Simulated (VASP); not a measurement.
# PdRh (R-3m) in VASP: a series of runs

The runs below take PdRh through single point, with r2SCAN.

Everything below comes from runs of VASP 6.6.1. Logs are shortened: lines on timing, memory, paths and dates and some standing lists are left out, and cuts for length are marked.

**1. The cell of the first run**

Symmetry: R-3m, No. 166, trigonal system. Conventional cell: a = 2.758 Å, b = 2.758 Å, c = 13.486 Å, α = 90.00°, β = 90.00°, γ = 120.00°. Pd (site symmetry -3m) has 6 Rh at 2.75 Å and 6 Pd at 2.76 Å within 3.6 Å. Rh (site symmetry -3m) has 6 Pd at 2.75 Å and 6 Rh at 2.76 Å within 3.6 Å.

**2. Single point, r2SCAN, collinear spin, ferromagnetic start**

File POSCAR:

```
PdRh
1.0
    1.3792149729      0.7962901359      4.4952460509
   -1.3792149729      0.7962901359      4.4952460509
    0.0000000000     -1.5925802718      4.4952460509
Pd Rh
1 1
Direct
    0.0000000000      0.0000000000      0.0000000000
    0.5000000000      0.5000000000      0.5000000000
```

File INCAR.step1:

```
SYSTEM = PdRh
  PREC = Accurate
  ENCUT = 520
  ISMEAR = -1
  SIGMA = 0.05
  LREAL = .FALSE.
  LASPH = .TRUE.
  NELM = 150
  ISPIN = 2
  MAGMOM = 0.163 0.327
  NUPDOWN = 0.49
  LMAXMIX = 4
  NBANDS = 24
  GGA = PE
  ALGO = Normal
  EDIFF = 1E-4
  LWAVE = .TRUE.
  LCHARG = .FALSE.
```

File INCAR.step2:

```
SYSTEM = PdRh
  PREC = Accurate
  ENCUT = 520
  EDIFF = 1E-7
  ISMEAR = -1
  SIGMA = 0.05
  LREAL = .FALSE.
  LASPH = .TRUE.
  NELM = 150
  ALGO = Normal
  ISIF = 2
  LWAVE = .FALSE.
  LCHARG = .FALSE.
  ISPIN = 2
  MAGMOM = 0.163 0.327
  LORBIT = 11
  NUPDOWN = 0.49
  LMAXMIX = 4
  METAGGA = R2SCAN
  LMIXTAU = .TRUE.
  NBANDS = 24
  ISTART = 1
```

File KPOINTS:

```
regular mesh
0
G
  12 12 12
  0 0 0
```

Potentials or basis: VASP PAW PBE potentials, release 64 (Pd, Rh_pv).

Launch:

```
$ cat potpaw_PBE.64/Pd/POTCAR potpaw_PBE.64/Rh_pv/POTCAR > POTCAR
$ cp INCAR.step1 INCAR
$ mpirun -np 1 vasp_std > vasp.out
$ cp INCAR.step2 INCAR
$ mpirun -np 1 vasp_std > vasp.out
```

OUTCAR:

```text
SYSTEM = PdRh
   PREC = Accurate
   ENCUT = 520
   EDIFF = 1E-7
   ISMEAR = -1
   LREAL = .FALSE.
   LASPH = .TRUE.
   NELM = 150
   ISIF = 2
   ISPIN = 2
   LORBIT = 11
   NUPDOWN = 0.49
   METAGGA = R2SCAN
   ISTART = 1

 ion  position               nearest neighbor table
   1  0.000  0.000  0.000-   2 2.75   2 2.75   2 2.75   2 2.75   2 2.75   2 2.75
   2  0.500  0.500  0.500-   1 2.75   1 2.75   1 2.75   1 2.75   1 2.75   1 2.75

  LATTYP: Found a trigonal (rhomboedric) cell.
 ALAT       =     4.7690197085
 COS(alpha) =     0.8327232093

  Lattice vectors:

 A1 = (   1.3792149729,   0.7962901359,   4.4952460509)
 A2 = (  -1.3792149729,   0.7962901359,   4.4952460509)
 A3 = (   0.0000000000,  -1.5925802718,   4.4952460509)

Analysis of symmetry for initial positions (statically):
=====================================================================
 Subroutine PRICEL returns:
 Original cell was already a primitive cell.

 Routine SETGRP: Setting up the symmetry group for a
 trigonal (rhombohedral) supercell.

 Subroutine GETGRP returns: Found 12 space group operations
 (whereof 12 operations were pure point group operations)
 out of a pool of 12 trial point group operations.

The static configuration has the point symmetry D_3d.

Analysis of symmetry for dynamics (positions and initial velocities):
=====================================================================
 Subroutine PRICEL returns:
 Original cell was already a primitive cell.

 Routine SETGRP: Setting up the symmetry group for a
 trigonal (rhombohedral) supercell.

 Subroutine GETGRP returns: Found 12 space group operations
 (whereof 12 operations were pure point group operations)
 out of a pool of 12 trial point group operations.

The dynamic configuration has the point symmetry D_3d.

Analysis of structural, dynamic, and magnetic symmetry:
=====================================================================
 Subroutine PRICEL returns:
 Original cell was already a primitive cell.

 Routine SETGRP: Setting up the symmetry group for a
 trigonal (rhombohedral) supercell.

 Subroutine GETGRP returns: Found 12 space group operations
 (whereof 12 operations were pure point group operations)
 out of a pool of 12 trial point group operations.

The overall configuration has the point symmetry D_3d.

 Subroutine INISYM returns: Found 12 space group operations
 (whereof 12 operations are pure point group operations),
 and found     1 'primitive' translations

----------------------------------------------------------------------------------------

                                     Primitive cell

  volume of cell :      29.6216

  direct lattice vectors                    reciprocal lattice vectors
     1.379214973  0.796290136  4.495246051     0.362525067  0.209303945  0.074152411
    -1.379214973  0.796290136  4.495246051    -0.362525067  0.209303945  0.074152411
     0.000000000 -1.592580272  4.495246051     0.000000000 -0.418607890  0.074152411

  length of vectors
     4.769019709  4.769019709  4.769019709     0.425124859  0.425124859  0.425124859

  position of ions in fractional coordinates (direct lattice)
     0.000000000  0.000000000  0.000000000
     0.500000000  0.500000000  0.500000000

  ion indices of the primitive-cell ions
   primitive index   ion index
                 1           1
                 2           2

----------------------------------------------------------------------------------------

 KPOINTS: regular mesh

Automatic generation of k-mesh.
 Grid dimensions read from file:
 generate k-points for:   12   12   12

 Generating k-lattice:

  Cartesian coordinates                     Fractional coordinates (reciprocal lattice)
     0.030210422  0.017441995  0.006179368     0.083333333 -0.000000000  0.000000000
    -0.030210422  0.017441995  0.006179368    -0.000000000  0.083333333  0.000000000
     0.000000000 -0.034883991  0.006179368     0.000000000  0.000000000  0.083333333

  Length of vectors
     0.035427072  0.035427072  0.035427072

  Shift w.r.t. Gamma in fractional coordinates (k-lattice)
     0.000000000  0.000000000  0.000000000

 Subroutine IBZKPT returns following result:
 ===========================================

 Found    189 irreducible k-points:

 Following reciprocal coordinates:
            Coordinates               Weight
  0.000000  0.000000  0.000000      1.000000
  0.083333  0.000000  0.000000      6.000000
  0.166667  0.000000 -0.000000      6.000000
  0.250000  0.000000  0.000000      6.000000
  0.333333  0.000000  0.000000      6.000000
  0.416667  0.000000 -0.000000      6.000000
[... 16 lines left out ...]
  0.500000  0.166667  0.000000     12.000000
 -0.416667  0.166667  0.000000     12.000000
 [... further k-points ...]
   k-points           NKPTS =    189   k-points in BZ     NKDIM =    189   number of bands    NBANDS=     24
   number of dos      NEDOS =    301   number of ions     NIONS =      2
   total plane-waves  NPLWV =  46656
   dimension x,y,z NGX =    36 NGY =   36 NGZ =   36
   dimension x,y,z NGXF=    72 NGYF=   72 NGZF=   72
   ions per type =               1   1
   NGX,Y,Z   is equivalent  to a cutoff of  12.55, 12.55, 12.55 a.u.
   NGXF,Y,Z  is equivalent  to a cutoff of  25.10, 25.10, 25.10 a.u.
 SYSTEM =  PdRh
   PREC   = accura    normal or accurate (medium, high low for compatibility)
   ISTART =      1    job   : 0-new  1-cont  2-samecut
   ICHARG =      0    charge: 1-file 2-atom 10-const
   ISPIN  =      2    spin polarized calculation?
   LNONCOLLINEAR =      F non collinear calculations
   LSORBIT =      F    spin-orbit coupling
   LASPH  =      T    aspherical Exc in radial PAW
   ENCUT  =  520.0 eV  38.22 Ry    6.18 a.u.   8.87  8.87  8.87*2*pi/ulx,y,z
   NELM   =    150;   NELMIN=  2; NELMDL=  0     # of ELM steps
   EDIFF  = 0.1E-06   stopping-criterion for ELM
   LREAL  =      F    real-space projection
   EDIFFG = 0.1E-05   stopping-criterion for IOM
   NSW    =      0    number of steps for IOM
   IBRION =     -1    ionic relax: 0-MD 1-quasi-New 2-CG
   NFREE  =      0    steps in history (QN), initial steepest desc. (CG)
   ISIF   =      2    stress and relaxation
   ISYM   =      2    0-nonsym 1-usesym 2-fastsym
   POTIM  = 0.5000    time-step for ionic-motion
   TEBEG  =    0.0;   TEEND  =   0.0 temperature during run
   PSTRESS=    0.0 pullay stress
   NELECT =      25.0000    total number of electrons
   NUPDOWN=       0.4900    fix difference up-down
   EMIN   =  10.00;   EMAX   =-10.00  energy-range for DOS
   EFERMI =   0.00;   METHOD = LEGACY
   ISMEAR =    -1;   SIGMA  =   0.05  broadening in eV -4-tet -1-fermi 0-gaus
   EFERMI_NEDOS =   21; number of points for ismear=-14 and -15
   IALGO  =     38    algorithm
   IMIX   =      4    mixing-type and parameters
     AMIX     =   0.40;   BMIX     =  1.00
     AMIX_MAG =   1.60;   BMIX_MAG =  1.00
  volume/ion in A,a.u.               =      14.81        99.95
  Fermi-wavevector in a.u.,A,eV,Ry     =   1.547102  2.923598 32.565861  2.393523
  Thomas-Fermi vector in A             =   2.652243
   LORBIT       =     11    0 simple, 1 ext, 2 COOP (PROOUT), +10 PAW based schemes
   METAGGA = R2SCAN    functional components
   LHFCALC =     F    Hartree Fock is set to
   AEXX    =    0.0000 exact exchange contribution
   IVDW    =     0    specifies the selected vdW correction
   LEPSILON=     F    determine dielectric tensor
   LRPA    =     F    only Hartree local field effects (RPA)
 spin polarized calculation
  energy-cutoff  :      520.00
  volume of cell :       29.62
 maximum number of plane-waves:       820
   NGX = 17   NGY = 17   NGZ = 17

 number of electron      24.9999997 magnetization       0.4900000

 Free energy of the ion-electron system (eV)
  ---------------------------------------------------
  ext. energy  EPLUGINS =         0.00000000
  ---------------------------------------------------
  free energy    TOTEN  =       -46.89478927 eV

  energy without entropy =      -46.86473326  energy(sigma->0) =      -46.87976126

 E-fermi :  10.0351     XC(G=0): -14.3849

 val. band max:       10.0324763350   @ k =  -0.4167   0.3333   0.0833
 cond. band min:      10.0074330773   @ k =  -0.0833   0.1667   0.0833
 fundamental gap:     -0.0250432577
 Fermi energy:        10.0043528504

 spin component 1

 k-point     1 :       0.0000    0.0000    0.0000
  band No.  band energies     occupation
      1     -37.8396      1.00000
      2     -37.6538      1.00000
      3     -37.6538      1.00000
      4       2.5903      1.00000
      5       4.3435      1.00000
      6       6.8072      1.00000
[... 16 lines left out ...]
     23      32.5047      0.00000
     24      32.5047      0.00000
[... 598 lines left out ...]
      2     -37.8372      1.00000
      3     -37.7767      1.00000
      4       5.4446      1.00000
      5       5.6158      1.00000
      6       5.7651      1.00000
[... 16 lines left out ...]
     23      31.7880      0.00000
     24      32.8227      0.00000

 [... further k-points ...]

 spin component 2

 k-point     1 :       0.0000    0.0000    0.0000
  band No.  band energies     occupation
      1     -37.4699      1.00000
      2     -37.2618      1.00000
      3     -37.2618      1.00000
      4       2.5773      1.00000
      5       4.4693      1.00000
      6       6.9737      1.00000
[... 16 lines left out ...]
     23      32.5701      0.00000
     24      32.5701      0.00000
[... 598 lines left out ...]
      2     -37.4478      1.00000
      3     -37.4060      1.00000
      4       5.5724      1.00000
      5       5.7469      1.00000
      6       5.9998      1.00000
[... 16 lines left out ...]
     23      32.1768      0.00000
     24      32.8699      0.00000

 [... further k-points ...]

------------------------ aborting loop because EDIFF is reached ----------------------------------------

  FORCE on cell =-STRESS in cart. coord.  units (eV):
  Direction    XX          YY          ZZ          XY          YZ          ZX
  --------------------------------------------------------------------------------------
  -------------------------------------------------------------------------------------
  Total       -1.1813916     -1.1813916     -1.1789922      0.0000000      0.0000000      0.0000000
  in kB      -63.8993520    -63.8993520    -63.7695701      0.0000000      0.0000000      0.0000000
  external PRESSURE =     -63.8560914 kB  Pullay stress =       0.0000000 kB

 VOLUME and BASIS-vectors are now :
 -----------------------------------------------------------------------------
  energy-cutoff  :      520.00
  volume of cell :       29.62
      direct lattice vectors                 reciprocal lattice vectors
     1.379214973  0.796290136  4.495246051     0.362525067  0.209303945  0.074152411
    -1.379214973  0.796290136  4.495246051    -0.362525067  0.209303945  0.074152411
     0.000000000 -1.592580272  4.495246051     0.000000000 -0.418607890  0.074152411

 POSITION                                       TOTAL-FORCE (eV/Angst)
 -----------------------------------------------------------------------------------
      0.00000      0.00000      0.00000        -0.000000     -0.000000      0.000000
      0.00000      0.00000      6.74287         0.000000      0.000000     -0.000000
 -----------------------------------------------------------------------------------
    total drift:                                0.000000     -0.000000      0.000000

  FREE ENERGIE OF THE ION-ELECTRON SYSTEM (eV)
  ---------------------------------------------------
  free  energy   TOTEN  =       -46.8947892713 eV

  energy  without entropy=      -46.8647332578  energy(sigma->0) =      -46.87976126

 total charge

# of ion       s       p       d       tot
------------------------------------------
    1        0.528   0.503   8.463   9.494
    2        0.389   6.231   7.073  13.693
--------------------------------------------------
tot          0.917   6.734  15.536  23.186

 magnetization (x)

# of ion       s       p       d       tot
------------------------------------------
    1       -0.001  -0.009   0.158   0.147
    2       -0.004  -0.002   0.355   0.349
--------------------------------------------------
tot         -0.005  -0.012   0.513   0.496
```

It took 14 min on 1 thread of Intel Xeon 6975P-C (Granite Rapids), shared host; peak memory 0.41 GiB.

What came out:

```yaml
Free_energy: -46.8948 eV
Pressure: -6.4 GPa
Net_moment: 0.49 μB per cell
Site_moments: Pd +0.15; Rh +0.35 μB
Valence_electrons_inside_the_program's_atomic_spheres: Pd 9.49; Rh 13.69
```

Caveat: the cell stands under tension; the PAW data sets were made with another functional, which shifts forces and pressure a little; the total moment is fixed, so each spin has its own Fermi level.

**3. Single point, r2SCAN, collinear spin, ferromagnetic start**

POSCAR is that of step 2.

File INCAR.step1:

```
PREC = Accurate
ENCUT = 520
ISMEAR = -1
SIGMA = 0.05
LREAL = False
LASPH = True
NELM = 150
ISPIN = 2
MAGMOM = 0.74 1.49
NUPDOWN = 2.23
LMAXMIX = 4
NBANDS = 24
GGA = PE
ALGO = Normal
EDIFF = 1E-4
LWAVE = True
LCHARG = False
```

File INCAR.step2:

```
PREC = Accurate
ENCUT = 520
EDIFF = 1E-6
ISMEAR = -1
SIGMA = 0.05
LREAL = False
LASPH = True
NELM = 150
ALGO = Normal
ISIF = 2
LWAVE = False
LCHARG = False
ISPIN = 2
MAGMOM = 0.74 1.49
LORBIT = 11
NUPDOWN = 2.23
LMAXMIX = 4
METAGGA = R2SCAN
LMIXTAU = True
NBANDS = 24
ISTART = 1
```

File KPOINTS:

```
regular mesh
0
Gamma
  12 12 12
```

Potentials or basis: VASP PAW PBE potentials, release 64 (Pd, Rh_pv).

Launch:

```
$ cat potpaw_PBE.64/Pd/POTCAR potpaw_PBE.64/Rh_pv/POTCAR > POTCAR
$ cp INCAR.step1 INCAR
$ mpirun -np 1 vasp_std > vasp.out
$ cp INCAR.step2 INCAR
$ mpirun -np 1 vasp_std > vasp.out
```

It took 14 min on 1 thread of Intel Xeon 6975P-C (Granite Rapids), shared host; peak memory 0.41 GiB.

Results (log left out):

```
Free energy                                           : -46.7996 eV
Pressure                                              : 0.0 GPa
Net moment                                            : 2.23 μB per cell
Site moments                                          : Pd +0.67; Rh +1.56 μB
Valence electrons inside the program's atomic spheres : Pd 9.50; Rh 13.67
```

Stress tensor (GPa, compression positive):
```
-0.77  0.00  0.00
 0.00 -0.77  0.00
 0.00  0.00  1.45
```

Caveat: the PAW data sets were made with another functional, which shifts forces and pressure a little; the total moment is fixed, so each spin has its own Fermi level.

**4. Single point, r2SCAN, collinear spin, ferromagnetic start**

POSCAR is that of step 3.

File INCAR.step1:

```
SYSTEM = PdRh
PREC = Accurate
ENCUT = 520
ISMEAR = -1
SIGMA = 0.05
LREAL = .FALSE.
LASPH = .TRUE.
NELM = 150
ISPIN = 2
MAGMOM = 0.545 1.095
NUPDOWN = 1.64
LMAXMIX = 4
NBANDS = 24
GGA = PE
ALGO = Normal
EDIFF = 1E-4
LWAVE = .TRUE.
LCHARG = .FALSE.
```

File INCAR.step2:

```
SYSTEM = PdRh
PREC = Accurate
ENCUT = 520
EDIFF = 1E-6
ISMEAR = -1
SIGMA = 0.05
LREAL = .FALSE.
LASPH = .TRUE.
NELM = 150
ALGO = Normal
ISIF = 2
LWAVE = .FALSE.
LCHARG = .FALSE.
ISPIN = 2
MAGMOM = 0.545 1.095
LORBIT = 11
NUPDOWN = 1.64
LMAXMIX = 4
METAGGA = R2SCAN
LMIXTAU = .TRUE.
NBANDS = 24
ISTART = 1
```

File KPOINTS:

```
regular mesh
0
G
  12 12 12
  0 0 0
```

Launch:

```
$ cat potpaw_PBE.64/Pd/POTCAR potpaw_PBE.64/Rh_pv/POTCAR > POTCAR
$ cp INCAR.step1 INCAR
$ mpirun -np 1 vasp_std > vasp.out
$ cp INCAR.step2 INCAR
$ mpirun -np 1 vasp_std > vasp.out
```

It took 27 min on 1 thread of Intel Xeon Platinum 8259CL at 2.50GHz (Skylake/Cascade Lake), shared host; peak memory 0.41 GiB.

Results (log left out):

| Item | Value |
| --- | --- |
| Free energy | -46.9125 eV |
| Pressure | -3.1 GPa |
| Net moment | 1.64 μB per cell |
| Site moments | Pd +0.51; Rh +1.15 μB |
| Valence electrons inside the program's atomic spheres | Pd 9.50; Rh 13.69 |

Stress tensor (GPa, compression positive):
```
-4.30  0.00  0.00
 0.00 -4.30  0.00
 0.00  0.00 -0.71
```

Caveat: the cell stands under tension; the PAW data sets were made with another functional, which shifts forces and pressure a little; the total moment is fixed, so each spin has its own Fermi level.

**5. Single point, r2SCAN, collinear spin, ferromagnetic start**

POSCAR is that of step 4.

File INCAR.step1:

```
  ALGO = Normal
  EDIFF = 1E-4
  ENCUT = 520
  GGA = PE
  ISMEAR = -1
  ISPIN = 2
  LASPH = True
  LCHARG = False
  LMAXMIX = 4
  LREAL = False
  LWAVE = True
  MAGMOM = 0.445 0.895
  NBANDS = 24
  NELM = 150
  NUPDOWN = 1.34
  PREC = Accurate
  SIGMA = 0.05
```

File INCAR.step2:

```
  ALGO = Normal
  EDIFF = 1E-7
  ENCUT = 520
  ISIF = 2
  ISMEAR = -1
  ISPIN = 2
  ISTART = 1
  LASPH = True
  LCHARG = False
  LMAXMIX = 4
  LMIXTAU = True
  LORBIT = 11
  LREAL = False
  LWAVE = False
  MAGMOM = 0.445 0.895
  METAGGA = R2SCAN
  NBANDS = 24
  NELM = 150
  NUPDOWN = 1.34
  PREC = Accurate
  SIGMA = 0.05
```

File KPOINTS:

```
k-points
0
Gamma
  12 12 12
```

Launch:

```
$ cat potpaw_PBE.64/Pd/POTCAR potpaw_PBE.64/Rh_pv/POTCAR > POTCAR
$ cp INCAR.step1 INCAR
$ mpirun -np 1 vasp_std > vasp.out
$ cp INCAR.step2 INCAR
$ mpirun -np 1 vasp_std > vasp.out
```

Wall time 14 min (1 thread of Intel Xeon 6975P-C (Granite Rapids), shared host); peak memory 0.41 GiB.

Results (log left out):

- Free energy: -46.9124 eV
- Pressure: -4.4 GPa
- Net moment: 1.34 μB per cell
- Site moments: Pd +0.42; Rh +0.93 μB
- Valence electrons inside the program's atomic spheres: Pd 9.50; Rh 13.69

Stress tensor (GPa, compression positive):
```
-5.47  0.00  0.00
 0.00 -5.47  0.00
 0.00  0.00 -2.13
```

Caveat: the cell stands under tension; the PAW data sets were made with another functional, which shifts forces and pressure a little; the total moment is fixed, so each spin has its own Fermi level.

**6. Summary**

```csv
fixed moment (μB),pressure (GPa),moment (μB)
0.49,-6.4,0.49
2.23,0.0,2.23
1.64,-3.1,1.64
1.34,-4.4,1.34
```

Alike in all rows: task single point; level r2SCAN; potentials or basis VASP PAW PBE potentials, release 64 (Pd, Rh_pv); spin collinear, ferromagnetic start; cell as given; k mesh 12 × 12 × 12; cutoff (eV) 520; smearing fermi-dirac 0.05 eV.

Caveats: the PAW data sets were made with another functional, which shifts forces and pressure a little; the total moment is fixed, so each spin has its own Fermi level; the cell stands under tension (at least some runs).

Total energies depend on the potentials used, so only differences within one code and one set of settings carry meaning.
